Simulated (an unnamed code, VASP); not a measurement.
# Cross-check of PtSe2 (Sudovikovite) between VASP and the unnamed code, part 2 of 2

One calculation is typed for both programs; each brings its own data sets. How far apart do they land? The cell is taken from a series of runs on this material, whose earlier steps may have relaxed, scaled, displaced or heated it; both programs get it as it stands.

VASP 6.6.1 and the unnamed code.

So far: Set-up; the unnamed code: zone-centre phonons, PBE with D3(BJ).

## (3) VASP: zone-centre phonons, PBE with D3(BJ)

Level of this step: PBE with D3(BJ); plane waves and PAW (Se, Pt) (VASP).

The same cell, functional, mesh and smearing now go to VASP, with its own data sets.

Lines of VASP's logs that name or quote its potential files are left out.

INCAR

```
SYSTEM = PtSe2
PREC = Accurate
ENCUT = 500
EDIFF = 1E-08
NELM = 120
ISMEAR = 1
SIGMA = 0.2
LREAL = .FALSE.
ALGO = Normal
GGA = PE
IVDW = 12
NBANDS = 17
LASPH = .TRUE.
LORBIT = 11
LWAVE = .FALSE.
LCHARG = .FALSE.
ISIF = 2
IBRION = 6
NFREE = 2
POTIM = 0.015
NSW = 1
GGA_COMPAT = .FALSE.
KPAR = 2
```

POSCAR

```
PtSe2
1.0
    3.7659173249      0.0000000000      0.0000000000
   -1.8829586625      3.2613800719      0.0000000000
    0.0000000000      0.0000000000      4.8665340553
Se Pt
2 1
Direct
    0.3333333333      0.6666666667      0.2641966097
    0.6666666667      0.3333333333      0.7358033903
    0.0000000000      0.0000000000      0.0000000000
```

KPOINTS

```
Automatic mesh
0
Gamma
15 15 10
0 0 0
```

PAW data sets: Se and Pt (PBE family, release 64).

The run is started by

```console
> mpirun -np 2 vasp_std
```

Numbers of over 12 decimals in the logs are rounded to 6 here.

The program printed:

```text
[banner, memory and clock lines left out]
running    2 mpi-ranks, on    1 nodes
 distrk:  each k-point on    1 cores,    2 groups
 distr:  one band on    1 cores,    1 groups

 POSCAR found type information on POSCAR SePt
 POSCAR found :  2 types and       3 ions
 LDA part: xc-table for (Slater+PW92), standard interpolation
 POSCAR, INCAR and KPOINTS ok, starting setup
 FFT: planning ... GRIDC
 FFT: planning ... GRID_SOFT
 FFT: planning ... GRID
 WAVECAR not read
 entering main loop
       N       E                     dE             d eps       ncg     rms          rms(c)
DAV:   1     0.108142974657E+03    0.10814E+03   -0.99370E+03  8156   0.110E+03
DAV:   2    -0.102992483453E+02   -0.11844E+03   -0.11500E+03 10202   0.216E+02
DAV:   3    -0.149080270848E+02   -0.46088E+01   -0.45628E+01  9727   0.433E+01
DAV:   4    -0.149415880071E+02   -0.33561E-01   -0.33546E-01 10569   0.401E+00
DAV:   5    -0.149419185541E+02   -0.33055E-03   -0.33053E-03 10177   0.377E-01    0.121E+01
DAV:   6    -0.144356394290E+02    0.50628E+00   -0.45185E+00  8239   0.194E+01    0.776E+00
DAV:   7    -0.142203336495E+02    0.21531E+00   -0.86028E-01  8228   0.930E+00    0.380E+00
DAV:   8    -0.142069087475E+02    0.13425E-01   -0.55943E-02  8895   0.164E+00    0.831E-01
DAV:   9    -0.142043734845E+02    0.25353E-02   -0.78942E-03  9491   0.877E-01    0.189E-01
DAV:  10    -0.142045177805E+02   -0.14430E-03   -0.12350E-03  9524   0.224E-01    0.392E-02
DAV:  11    -0.142045217927E+02   -0.40123E-05   -0.45161E-05 10632   0.570E-02    0.257E-02
DAV:  12    -0.142045226825E+02   -0.88979E-06   -0.72814E-06  8794   0.201E-02    0.404E-03
DAV:  13    -0.142045228983E+02   -0.21574E-06   -0.87276E-07 11025   0.584E-03    0.152E-03
DAV:  14    -0.142045229486E+02   -0.50317E-07   -0.95346E-08  8922   0.230E-03    0.646E-04
DAV:  15    -0.142045230033E+02   -0.54759E-07   -0.10882E-08  8282   0.745E-04    0.139E-04
DAV:  16    -0.142045230123E+02   -0.90035E-08   -0.12535E-09  4451   0.275E-04
   1 F= -.15665039E+02 E0= -.15665330E+02  d E =0.874413E-03
[... from here on, the cycles between the ionic steps are left out ...]
   2 F= -.15664210E+02 E0= -.15664502E+02  d E =0.874294E-03
   3 F= -.15664210E+02 E0= -.15664502E+02  d E =0.874213E-03
   4 F= -.15664020E+02 E0= -.15664340E+02  d E =0.959856E-03
   5 F= -.15663874E+02 E0= -.15664142E+02  d E =0.804163E-03
   6 F= -.15663414E+02 E0= -.15663708E+02  d E =0.880660E-03
   7 F= -.15663414E+02 E0= -.15663708E+02  d E =0.880658E-03
   8 F= -.15663340E+02 E0= -.15663630E+02  d E =0.871750E-03
 Finite differences progress:
  Degree of freedom:   4/  4
  Displacement:        1/  2
  Total:               7/  8
 bond charge predicted
       N       E                     dE             d eps       ncg     rms          rms(c)
DAV:   1    -0.141974196310E+02    0.54055E-02   -0.48861E+00  8103   0.114E+01    0.330E-01
DAV:   2    -0.142034598522E+02   -0.60402E-02   -0.60994E-02  9249   0.173E+00    0.206E-01
DAV:   3    -0.142030637104E+02    0.39614E-03   -0.13222E-03 10104   0.247E-01    0.146E-01
DAV:   4    -0.142028292020E+02    0.23451E-03   -0.15329E-03  8684   0.208E-01    0.323E-02
DAV:   5    -0.142028323515E+02   -0.31496E-05   -0.49328E-05  9280   0.553E-02    0.188E-02
DAV:   6    -0.142028263934E+02    0.59582E-05   -0.13121E-05  8732   0.249E-02    0.839E-03
DAV:   7    -0.142028253453E+02    0.10481E-05   -0.17143E-05  9570   0.216E-02    0.407E-03
DAV:   8    -0.142028250660E+02    0.27930E-06   -0.12587E-06  8659   0.661E-03    0.128E-03
DAV:   9    -0.142028250694E+02   -0.34013E-08   -0.19505E-07 10256   0.240E-03    0.460E-04
DAV:  10    -0.142028250709E+02   -0.15775E-08   -0.26077E-08  7935   0.962E-04
   9 F= -.15663340E+02 E0= -.15663630E+02  d E =0.871758E-03
 Finite differences progress:
  Degree of freedom:   4/  4
  Displacement:        2/  2
  Total:               8/  8
```

Parts of OUTCAR (step 3):

```text
ion  position               nearest neighbor table
   1  0.333  0.667  0.264-   3 2.53   3 2.53   3 2.53
   2  0.667  0.333  0.736-   3 2.53   3 2.53   3 2.53
   3  0.000  0.000  0.000-   1 2.53   2 2.53   2 2.53   1 2.53   2 2.53   1 2.53

  LATTYP: Found a hexagonal cell.
 ALAT       =     3.7659173249
 C/A-ratio  =     1.2922572737

 Subroutine GETGRP returns: Found 12 space group operations
 (whereof 12 operations were pure point group operations)

The static configuration has the point symmetry D_3d.

 Found    238 irreducible k-points:

   k-points           NKPTS =    238   k-points in BZ     NKDIM =    238   number of bands    NBANDS=     17

   dimension x,y,z NGX =    28 NGY =   28 NGZ =   36
   dimension x,y,z NGXF=    56 NGYF=   56 NGZF=   72

   ENCUT  =  500.0 eV  36.75 Ry    6.06 a.u.   6.87  6.87  8.87*2*pi/ulx,y,z

   NELECT =      22.0000    total number of electrons

 k-points in reciprocal lattice and weights: Automatic mesh
   0.00000000  0.00000000  0.00000000       0.000
   0.06666667 -0.00000000  0.00000000       0.003
   0.13333333  0.00000000  0.00000000       0.003
   0.20000000  0.00000000  0.00000000       0.003
   0.26666667  0.00000000  0.00000000       0.003
   0.33333333  0.00000000  0.00000000       0.003
   0.40000000  0.00000000  0.00000000       0.003
   0.46666667  0.00000000  0.00000000       0.003
   0.06666667  0.06666667  0.00000000       0.003
[...]
0.33333333  0.26666667  0.50000000       0.005
   0.33333333  0.33333333  0.50000000       0.001

 Edisp (eV)   -1.46051

 average (electrostatic) potential at core
       1 -52.6160       2 -52.6479       3 -68.3888

 E-fermi :   6.6339

 k-point     1 :       0.0000    0.0000    0.0000
  band No.  band energies     occupation
    ...
      6       2.8473      2.00000
      7       2.8473      2.00000
      8       4.1524      2.00000
      9       5.6448      2.00000
     10       5.6448      2.00000
     11       7.3849     -0.00000
     12       7.7541     -0.00000
     13       7.7541     -0.00000
     14      10.0500     -0.00000
     15      10.7456      0.00000
    ...

 k-point     2 :       0.0667   -0.0000    0.0000
  band No.  band energies     occupation
    ...
      6       2.7850      2.00000
      7       2.8121      2.00000
      8       4.0531      2.00000
      9       5.4194      2.00000
     10       5.5712      2.00000
     11       6.9541     -0.04605
     12       7.8115     -0.00000
     13       8.0210     -0.00000
     14      10.3874     -0.00000
     15      11.0426      0.00000
    ...

 k-point     3 :       0.1333    0.0000    0.0000
  band No.  band energies     occupation
    ...
      7       2.7221      2.00000
      8       3.7530      2.00000
      9       5.0153      2.00000
     10       5.3582      2.00000
     11       6.3485      2.06148
     12       7.9777     -0.00000
     13       8.2233     -0.00000
     14      11.1009      0.00000
     15      11.7414      0.00000
     16      13.4374      0.00000
    ...

 Edisp (eV)   -1.46051

  Total      -0.00481    -0.00481    -0.17138     0.00000     0.00000     0.00000
  in kB      -0.12907    -0.12907    -4.59399     0.00000     0.00000     0.00000
  external pressure =       -1.62 kB  Pullay stress =        0.00 kB

  energy-cutoff  :      500.00
  volume of cell :       59.77
      direct lattice vectors                 reciprocal lattice vectors
     3.765917325  0.000000000  0.000000000     0.265539552  0.153309332  0.000000000
    -1.882958663  3.261380072  0.000000000     0.000000000  0.306618664  0.000000000
     0.000000000  0.000000000  4.866534055     0.000000000  0.000000000  0.205485051

 POSITION                                       TOTAL-FORCE (eV/Angst)
 -----------------------------------------------------------------------------------
     -0.00000      2.17425      1.28572        -0.000000      0.000000     -0.106809
      1.88296      1.08713      3.58081         0.000000     -0.000000     -0.119761
      0.00000      0.00000     -0.01500        -0.000000     -0.000000      0.226569
 -----------------------------------------------------------------------------------
    total drift:                                0.000000      0.000000      0.000022

  FREE ENERGIE OF THE ION-ELECTRON SYSTEM (eV)
  ---------------------------------------------------
  free  energy   TOTEN  =       -15.6633396113 eV

  energy  without entropy=      -15.6642113693  energy(sigma->0) =      -15.66363020

 Eigenvectors and eigenvalues of the dynamical matrix
 ----------------------------------------------------

   1 f  =    6.503667 THz    40.863747 2PiTHz  216.938990 cm-1    26.896995 meV
             X         Y         Z           dx          dy          dz
     -0.000000  2.174253  1.285722    -0.000000    0.000000    0.525663
      1.882959  1.087127  3.580812    -0.000000    0.000000    0.525663
      0.000000  0.000000  0.000000     0.000000    0.000000   -0.668848

   2 f  =    6.360316 THz    39.963045 2PiTHz  212.157308 cm-1    26.304142 meV
             X         Y         Z           dx          dy          dz
     -0.000000  2.174253  1.285722     0.422685   -0.312478   -0.000000
      1.882959  1.087127  3.580812     0.422685   -0.312478    0.000000
      0.000000  0.000000  0.000000    -0.537855    0.397620    0.000000

   3 f  =    6.360316 THz    39.963045 2PiTHz  212.157308 cm-1    26.304142 meV
             X         Y         Z           dx          dy          dz
     -0.000000  2.174253  1.285722     0.312478    0.422685   -0.000000
      1.882959  1.087127  3.580812     0.312478    0.422685    0.000000
      0.000000  0.000000  0.000000    -0.397620   -0.537855    0.000000

   4 f  =    6.056613 THz    38.054824 2PiTHz  202.026876 cm-1    25.048129 meV
             X         Y         Z           dx          dy          dz
     -0.000000  2.174253  1.285722     0.000000    0.000000    0.707107
      1.882959  1.087127  3.580812     0.000000    0.000000   -0.707107
      0.000000  0.000000  0.000000    -0.000000   -0.000000    0.000000

   5 f  =    4.820696 THz    30.289326 2PiTHz  160.801109 cm-1    19.936788 meV
             X         Y         Z           dx          dy          dz
     -0.000000  2.174253  1.285722     0.568603   -0.420346   -0.000000
      1.882959  1.087127  3.580812    -0.568603    0.420346    0.000000
      0.000000  0.000000  0.000000     0.000000    0.000000    0.000000

   6 f  =    4.820696 THz    30.289326 2PiTHz  160.801109 cm-1    19.936788 meV
             X         Y         Z           dx          dy          dz
     -0.000000  2.174253  1.285722    -0.420346   -0.568603   -0.000000
      1.882959  1.087127  3.580812     0.420346    0.568603    0.000000
      0.000000  0.000000  0.000000     0.000000    0.000000    0.000000

   7 f/i=    0.000051 THz     0.000319 2PiTHz    0.001694 cm-1     0.000210 meV
             X         Y         Z           dx          dy          dz
     -0.000000  2.174253  1.285722     0.000000    0.000000   -0.472947
      1.882959  1.087127  3.580812     0.000000    0.000000   -0.472947
      0.000000  0.000000  0.000000    -0.000000    0.000000   -0.743399

   8 f/i=    0.000156 THz     0.000978 2PiTHz    0.005190 cm-1     0.000643 meV
             X         Y         Z           dx          dy          dz
     -0.000000  2.174253  1.285722     0.059654    0.469187    0.000000
      1.882959  1.087127  3.580812     0.059654    0.469187    0.000000
      0.000000  0.000000  0.000000     0.093761    0.737441    0.000000

   9 f/i=    0.000156 THz     0.000978 2PiTHz    0.005190 cm-1     0.000643 meV
             X         Y         Z           dx          dy          dz
     -0.000000  2.174253  1.285722     0.469187   -0.059654   -0.000000
      1.882959  1.087127  3.580812     0.469187   -0.059654    0.000000
      0.000000  0.000000  0.000000     0.737441   -0.093761    0.000000

 ELASTIC MODULI CONTR FROM IONIC RELAXATION (kBar)
 Direction    XX          YY          ZZ          XY          YZ          ZX
 --------------------------------------------------------------------------------
 XX        -535.7007   -320.2887   -513.0360      0.0000    223.1057     -0.0000
 YY        -320.2887   -535.7007   -513.0360      0.0000   -223.1057      0.0000
 ZZ        -513.0360   -513.0360   -614.9747      0.0000      0.0000     -0.0000
 XY           0.0000      0.0000      0.0000   -107.7060      0.0000    223.1060
 YZ         223.1057   -223.1057      0.0000      0.0000   -462.1485      0.0000
 ZX          -0.0000      0.0000     -0.0000    223.1060      0.0000   -462.1498
 --------------------------------------------------------------------------------

 total charge
# of ion       s       p       d       tot
------------------------------------------
    1        1.488   2.217   0.069   3.775
    2        1.488   2.217   0.069   3.775
    3        0.673   0.673   8.025   9.370
--------------------------------------------------
tot          3.649   5.108   8.163  16.920

[... 3 further parts left out ...]
```

Levels, forces or a CONTCAR printed for this step are those of its last displaced cell, not of the structure at rest.

## (4) Comparison

Known differences besides the potentials themselves: the data sets hold 50 valence electrons in the unnamed code (on its PAW soft_1 files) and 22 in VASP; the cutoff is 420 eV in the unnamed code and 500 eV in VASP; the unnamed code takes the dispersion share of the force constants at frozen C6 weights, VASP differentiates the full forces; VASP uses finite displacements, the unnamed code perturbation theory. Total energies have different zeros and are not compared.

The two programs side by side:

```csv
quantity,unnamed code,VASP,difference
optical mode 1 to 2 (cm⁻¹),160.9,160.8,+0.04 %
optical mode 3 (cm⁻¹),202.0,202.0,+0.00 %
optical mode 4 to 5 (cm⁻¹),211.6,212.2,-0.24 %
optical mode 6 (cm⁻¹),216.6,216.9,-0.14 %
```

Modes are paired by rising frequency, not by their patterns, so a pair may set unlike modes beside each other; they are those without the splitting of longitudinal modes.

## (5) Results

```yaml
r_m_s_difference_of_the_optical_zone_centre_modes_each_program_s_sorted_by_frequency_zone_centre_phonons_pbe_with_d3_bj: 0.32 cm⁻¹
```

The r.m.s. difference of the optical zone-centre modes, each program's sorted by frequency is 0.32 cm⁻¹ (zone-centre phonons, PBE with D3(BJ)). The data sets hold unlike numbers of valence electrons (50 in the unnamed code and 22 in VASP), so part of the differences may come from the potentials. Such differences can come from data sets, numerical settings and the points named under the comparisons, not from the functional's error against experiment.

[Lines on the potential files, build, host, timing and source positions are cut from VASP's logs without a mark.]

[Logs are printed without paths, hosts, clocks, repeated set-up lines and the standing remarks that a program may print on its own settings, such as how far it seeks lower states.]

[Hosts, paths, dates, database ids (printed as entryN), source tags and the programs' standing remarks are cut or masked in the printed files.]

[VASP runs that did not converge can be left out without a line of their own.]
